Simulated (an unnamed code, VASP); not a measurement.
# NaCoO2 in two plane-wave programs, part 2 of 2

Wanted: the spread between two codes on one cell, functional and k mesh. The cell is taken from a series of runs on this material, whose earlier steps may have relaxed, scaled, displaced or heated it; both programs get it as it stands.

VASP 6.6.1 and the unnamed code.

So far: Starting point; VASP: relaxation of cell and atoms, LDA.

## 3. The unnamed code: relaxation of cell and atoms, LDA

Level of this step: the unnamed code beside VASP: Kohn-Sham DFT, plane waves, LDA (unnamed code).

The unnamed code runs on its default PAW (the set named soft_2) files.

The same cell, functional (in two slightly different forms), mesh and smearing now go to the unnamed code, which takes its cutoff from its data sets.

Contents of input.yaml:

```yaml
crystal:
  lattice:
    - [1.4288784598, 0.8249635262, 5.0277011796]
    - [-1.4288784598, 0.8249635262, 5.0277011796]
    - [0.0, -1.649926564, 5.0277012598]
  atoms:
    - { symbol: Na, position: [1.0, 0.0, 0.0] }
    - { symbol: Co, position: [0.5, 0.5, 0.5] }
    - { symbol: O, position: [0.2294801027, 0.2294801027, 0.2294801027] }
    - { symbol: O, position: [0.7705198973, 0.7705198973, 0.7705198973] }
kpoints:
  mp_grid: { grid: [12, 12, 12] }
hamiltonian:
  xc: lda
scf:
  occupations: { method: gaussian, width: 0.02 }
output:
  forces: true
  stress: true
  eigenvalues: true
  write_density: true
  write_potential: true
  elf: true
  volumetric_format: npy
relax:
  adjacent_minimum: "off"
  f_tol: 0.005
  max_steps: 80
  cell: { stress_tol: 0.05 }
```

Launch:

```bash
> dft run input.yaml --threads 2 --pin off --max-ram 5120MiB --backend cpu --events-out ev --progress --plain --runs-dir out
```

Numbers of over 12 decimals in the logs are rounded to 6 here.

The program printed:

```text
basis.fft_grid_basis auto: the FFT boxes are laid along the combinations [[1, -1, 0], [0, 1, 0], [0, -1, 1]] of the cell's own vectors, 2.858, 5.292 and 2.858 Å long. The dense box has 20×36×20 points. Along the cell's own vectors, as sized, it would have 36×36×36, 3.24 times as many. Of the 12 symmetry operations that the crystal satisfies within crystal.symmetry.tolerance (time reversal apart; of a slab, those that [...]
Engine: dft, x86_64-unknown-linux-gnu
Pseudopotentials: kind: paw
Pseudopotential: Na, paw, valence charge 9, recommended cutoff 420 eV (normal), Na.paw
Pseudopotential: Co, paw, valence charge 17, recommended cutoff 420 eV (normal), Co.paw
Pseudopotential: O, paw, valence charge 6, recommended cutoff 420 eV (normal), O.paw
Functional definition: SPW92
  exchange = slater_x
  correlation = pw_c
Crystal: 4 atoms, lattice volume = 35.559 Å³
Basis set: ecut = 420 eV, 689 PW (Γ), FFT grids on a1−a2, a2, −a2+a3
Bands: 23, of which v1, the nominal top of the filled ones, is band 19 counted from 1 (18 counted from 0)
Symmetry: 12 space group operations
Space group: R-3m (ITA 166), of the structure as read, at distance tolerance 3.3e-5 Å
k-points: 189 of 1728
Non-local potential: Na, projectors of the file, l = 0: 3, l = 1: 2, l = 2: 1
Non-local potential: Co, projectors of the file, l = 0: 3, l = 1: 2, l = 2: 3, l = 3: 1
Non-local potential: O, projectors of the file, l = 0: 2, l = 1: 2, l = 2: 1
PAW form: soft (Blöchl's): semilocal exchange-correlation on the pseudo side does not see the compensation charge
PAW frozen core: Na, regenerated for the run's functional, and the local potential with it (the file was generated under x = pbe(κ = 0.804, μ = 0.219515), c = pbe(β = 0.066725))
PAW frozen core: Co, regenerated for the run's functional, and the local potential with it (the file was generated under x = pbe(κ = 0.804, μ = 0.219515), c = pbe(β = 0.066725))
PAW frozen core: O, regenerated for the run's functional, and the local potential with it (the file was generated under x = pbe(κ = 0.804, μ = 0.219515), c = pbe(β = 0.066725))
PAW one-centre angular grid: Na, 110 points (default); XC on 64 Gauss nodes
PAW one-centre angular grid: Co, 590 points (default); XC on 64 Gauss nodes
PAW one-centre angular grid: O, 110 points (default); XC on 64 Gauss nodes
Initial density: superposition of atomic densities (neutral atoms: chi_scale 0, normalization atom), corrected by the library's trained network
Initial wavefunctions: pseudopotential atomic-orbital guess
Functional: x = slater, c = lda
SCF iter   1: F=—  HF=-7640.574096 eV  |F-HF|=—  |Δ(HF+E_count)|=         —  Δρ=2.46e-2  dr2=1.73e-1  ethr=1.77e-3  ⟨swp⟩=5.3  Hψ=16918  notcnv=0
preconditioner: auto → none  [insulator: Δε(μ)=0.816 eV  Ē_g=14.717 eV  σ=0.020 eV  W_gap=1.00  n_scr=16 (ndim 8)  ℏωp=33.0 eV  f_vac=0.053  D(μ)=0.00/eV (n_scr^D=0)  ε∞_Penn≈6.0]
SCF iter   2: F=—  HF=-7640.587051 eV  |F-HF|=—  |Δ(HF+E_count)|=   1.30e-2  Δρ=4.11e-2  dr2=4.32e-1  ethr=4.56e-4  ⟨swp⟩=2.0  Hψ=8635  notcnv=0  recentre
SCF iter   3: F=—  HF=-7640.538063 eV  |F-HF|=—  |Δ(HF+E_count)|=   4.90e-2  Δρ=1.40e-2  dr2=5.96e-2  ethr=4.56e-4  ⟨swp⟩=2.0  Hψ=7076  notcnv=0
SCF iter   4: F=—  HF=-7640.528042 eV  |F-HF|=—  |Δ(HF+E_count)|=   1.00e-2  Δρ=2.88e-3  dr2=8.60e-4  ethr=1.57e-4  ⟨swp⟩=2.0  Hψ=6615  notcnv=0
SCF iter   5: F=—  HF=-7640.527807 eV  |F-HF|=—  |Δ(HF+E_count)|=   2.34e-4  Δρ=5.18e-4  dr2=2.09e-5  ethr=2.26e-6  ⟨swp⟩=2.0  Hψ=7272  notcnv=0
SCF iter   6: F=—  HF=-7640.527800 eV  |F-HF|=—  |Δ(HF+E_count)|=   7.57e-6  Δρ=2.26e-4  dr2=1.32e-5  ethr=5.50e-8  ⟨swp⟩=2.0  Hψ=7938  notcnv=0
SCF iter   7: F=—  HF=-7640.527798 eV  |F-HF|=—  |Δ(HF+E_count)|=   1.88e-6  Δρ=4.04e-5  dr2=5.07e-7  ethr=3.48e-8  ⟨swp⟩=2.0  Hψ=4889  notcnv=0
SCF iter   8: F=-7640.527798 eV  HF=-7640.527798 eV  |F-HF|=6.55e-9  |Δ(HF+E_count)|=   4.92e-8  Δρ=6.50e-6  dr2=1.10e-8  ethr=2.63e-10  ⟨swp⟩=8.4  Hψ=26519  notcnv=0
SCF 1 converged in 8 iterations: F = -7640.527798 eV  dr2 = 1.10e-8
  greatest PAW one-centre occupation: 1.001 electrons in one spin orbital (limit 2), on the Co atom at site 1 (counted from 0), in its partial waves of l = 1
relax step   1: F+E_penalty+E_count = -7640.52779775 eV  Δ(F+E_penalty+E_count) = +0.000e0 eV  max|allowed force component| = 2.659e-2 eV/Å  Δτ_max = 0.0000 Å  P = -0.058 GPa  Ω = 35.559 Å³  (8 SCF iters, dr2 threshold 1.00e-7 eV, accepted)
[...]
relax step   2: F+E_penalty+E_count = -7640.52795816 eV  Δ(F+E_penalty+E_count) = -1.604e-4 eV  max|allowed force component| = 1.554e-2 eV/Å  Δτ_max = 0.0008 Å  P = -0.036 GPa  Ω = 35.542 Å³  energy of the carried Pulay correction = +1.099e-4 eV  (4 SCF iters, dr2 threshold 9.29e-8 eV, accepted)
[...]
relax step   3: F+E_penalty+E_count = -7640.52812990 eV  Δ(F+E_penalty+E_count) = -1.717e-4 eV  max|allowed force component| = 5.503e-4 eV/Å  Δτ_max = 0.0010 Å  P = +0.001 GPa  Ω = 35.520 Å³  energy of the carried Pulay correction = +2.583e-4 eV  (5 SCF iters, dr2 threshold 2.47e-8 eV, accepted)
[...]
relax step   4: F+E_penalty+E_count = -7640.52785804 eV  Δ(F+E_penalty+E_count) = +2.719e-4 eV  max|allowed force component| = 6.508e-4 eV/Å  Δτ_max = 0.0000 Å  P = -0.012 GPa  Ω = 35.520 Å³  stress off target by 2.91e-2 GPa  SCF on the basis re-selected at this cell (its energy is not comparable with the rows above)  (5 SCF iters)
basis re-selected at this cell: Δ(F+E_penalty+E_count) = +2.719e-4 eV, ΔP = -0.013 GPa vs the last step (what re-selecting the basis moved, of the pressure what is left beyond the Pulay correction that the steps carried, after the strain that the cell walked since its last selection, with what the two solves' SCF thresholds leave and, on support functions, any second-order correction that the steps lacked; it is no m [...]
SCF converged after 5 iterations
Free energy (F): -7640.527858 eV
Harris-Foulkes:  -7640.527858 eV  (|F-HF|=1.09e-11)
Internal energy: -7640.527858 eV  (E = F + TS)
E sigma→0 (E₀):  -7640.527858 eV
Fermi energy:    11.987037 eV
--- Per-component energies (eV) ---
  E_band       = -479.243615
  E_kinetic    = 924.685514
  E_local      = -5312.537218  (includes V_loc(G=0)·N_el)
  E_nonlocal   = 676.407138
  E_hartree    = 2135.457954
  E_xc         = -342.079476
  E_vxc        = -442.464221  (∫ρ·V_xc dr)
  E_paw        = -1988.091679  (= ΣΔE_a)
  E_vpaw       = -596.255539  (= ΣTr[D̂ρ^β])
  E_aug_tail   = 0.004851  (compensation charges beyond the density's cutoff)
  E_ewald      = -3735.127924
  E_core_change = 0.752984  (= ΣΔE_core)
  E_smearing   = -0.000000  (= −TS)
  E_closure    = -0.000000  (closes the sum)
  Σ components = -7640.527858   (vs F -7640.527858, Δ=0.00e0)
--- Forces (eV/Å), atoms counted from 1 ---
  atom   1  Na     0.00000000    -0.00000000     0.00000000
  atom   2  Co     0.00000000     0.00000000     0.00000000
  atom   3  O      0.00000000     0.00000000     0.00065077
  atom   4  O      0.00000000    -0.00000000    -0.00065077
  max |Σ_I F_I| component: 6.94e-18 eV/Å
--- Stress (GPa, compression-positive) ---
       -0.029096       0.000000       0.000000
        0.000000      -0.029096       0.000000
        0.000000       0.000000       0.022134
  P = ⅓ Tr σ = -0.0120 GPa (-0.120 kbar)
--- Band table (eV; the first three rows and the last of 189) ---
  k-point 0: bands = [... 15 lower, 9.0758, 10.2215, 10.2215, 11.3685, 13.5643, 13.5643, 15.4757, 19.5097]
  k-point 1: bands = [... 15 lower, 8.9613, 10.3884, 10.4503, 11.3916, 13.3565, 13.5112, 15.7790, 19.8109]
  k-point 2: bands = [... 15 lower, 9.0623, 10.5447, 10.7979, 11.4290, 12.9090, 13.3987, 16.5507, 20.4455]
  k-point 188: bands = [... 15 lower, 9.0033, 10.2263, 10.2263, 11.4932, 13.6198, 13.6198, 17.1636, 18.8012]
--- Relaxed structure (3 steps of the walk, 3 accepted, 1 SCFs on fresh bases) ---
  F+E_penalty+E_count = -7640.52785804 eV   max|allowed force component| = 6.508e-4 eV/Å   (the final SCF, on the basis selected at the relaxed cell)
  cell:  # Å, volume = 35.5199 Å³
    - [1.428957, 0.825009, 5.021605]
    - [-1.428957, 0.825009, 5.021605]
    - [0, -1.650017, 5.021605]
  atoms:
    - { symbol: Na, position: [1.000000, -5.551115123125783e-17, 0.0] }
    - { symbol: Co, position: [0.500000, 0.500000, 0.500000] }
    - { symbol: O, position: [0.229598, 0.229598, 0.229598] }
    - { symbol: O, position: [0.770402, 0.770402, 0.770402] }
```

Elapsed: 5.7 s, on 2 threads of AMD EPYC 9R45 (Zen 5), shared host; peak memory 0.5 GiB.

In the SCF lines HF is the Harris–Foulkes energy and dr2 the Hartree energy of the density residual, in eV; the loop may stop once dr2 is under the threshold and the program's other checks hold. Hψ counts applications of the Hamiltonian.

## 4. Side by side

Known differences besides the potentials themselves: the two LDA forms differ slightly; the data sets hold 38 valence electrons in the unnamed code (on its default PAW (the set named soft_2) files) and 28 in VASP; the cutoff is 420 eV in the unnamed code and 600 eV in VASP; VASP's log shows a relativistic correction to its local exchange, the unnamed code's none; the unnamed code adds a Pulay correction to the stress that steers its cell, VASP none. Total energies have different zeros and are not compared.

Compared:

```
                                         quantity  unnamed  VASP  difference
                                      volume (Å³)   35.52  35.56     -0.10 %
edge a after relaxation, in the typed setting (Å)   5.286  5.290     -0.08 %
```

## 5. What came out

```yaml
difference_in_volume_relaxation_of_cell_and_atoms_lda: -0.10 %
```

In words: The difference in volume is -0.10 % (relaxation of cell and atoms, LDA), within the 1.2 % picked in this series as the mark of a large difference, as far as the stopping tolerances let one tell. The data sets hold unlike numbers of valence electrons (38 in the unnamed code and 28 in VASP), so part of the differences may come from the potentials. Such differences can come from data sets, numerical settings and the points named under the comparisons, not from the functional's error against experiment.

[Lines on the potential files, build, host, timing and source positions are cut from VASP's logs without a mark.]

[Logs are printed without paths, hosts, clocks, repeated set-up lines and the standing remarks that a program may print on its own settings, such as how far it seeks lower states.]

[Hosts, paths, dates, database ids (printed as entryN), source tags and the programs' standing remarks are cut or masked in the printed files.]

[VASP runs that did not converge can be left out without a line of their own.]
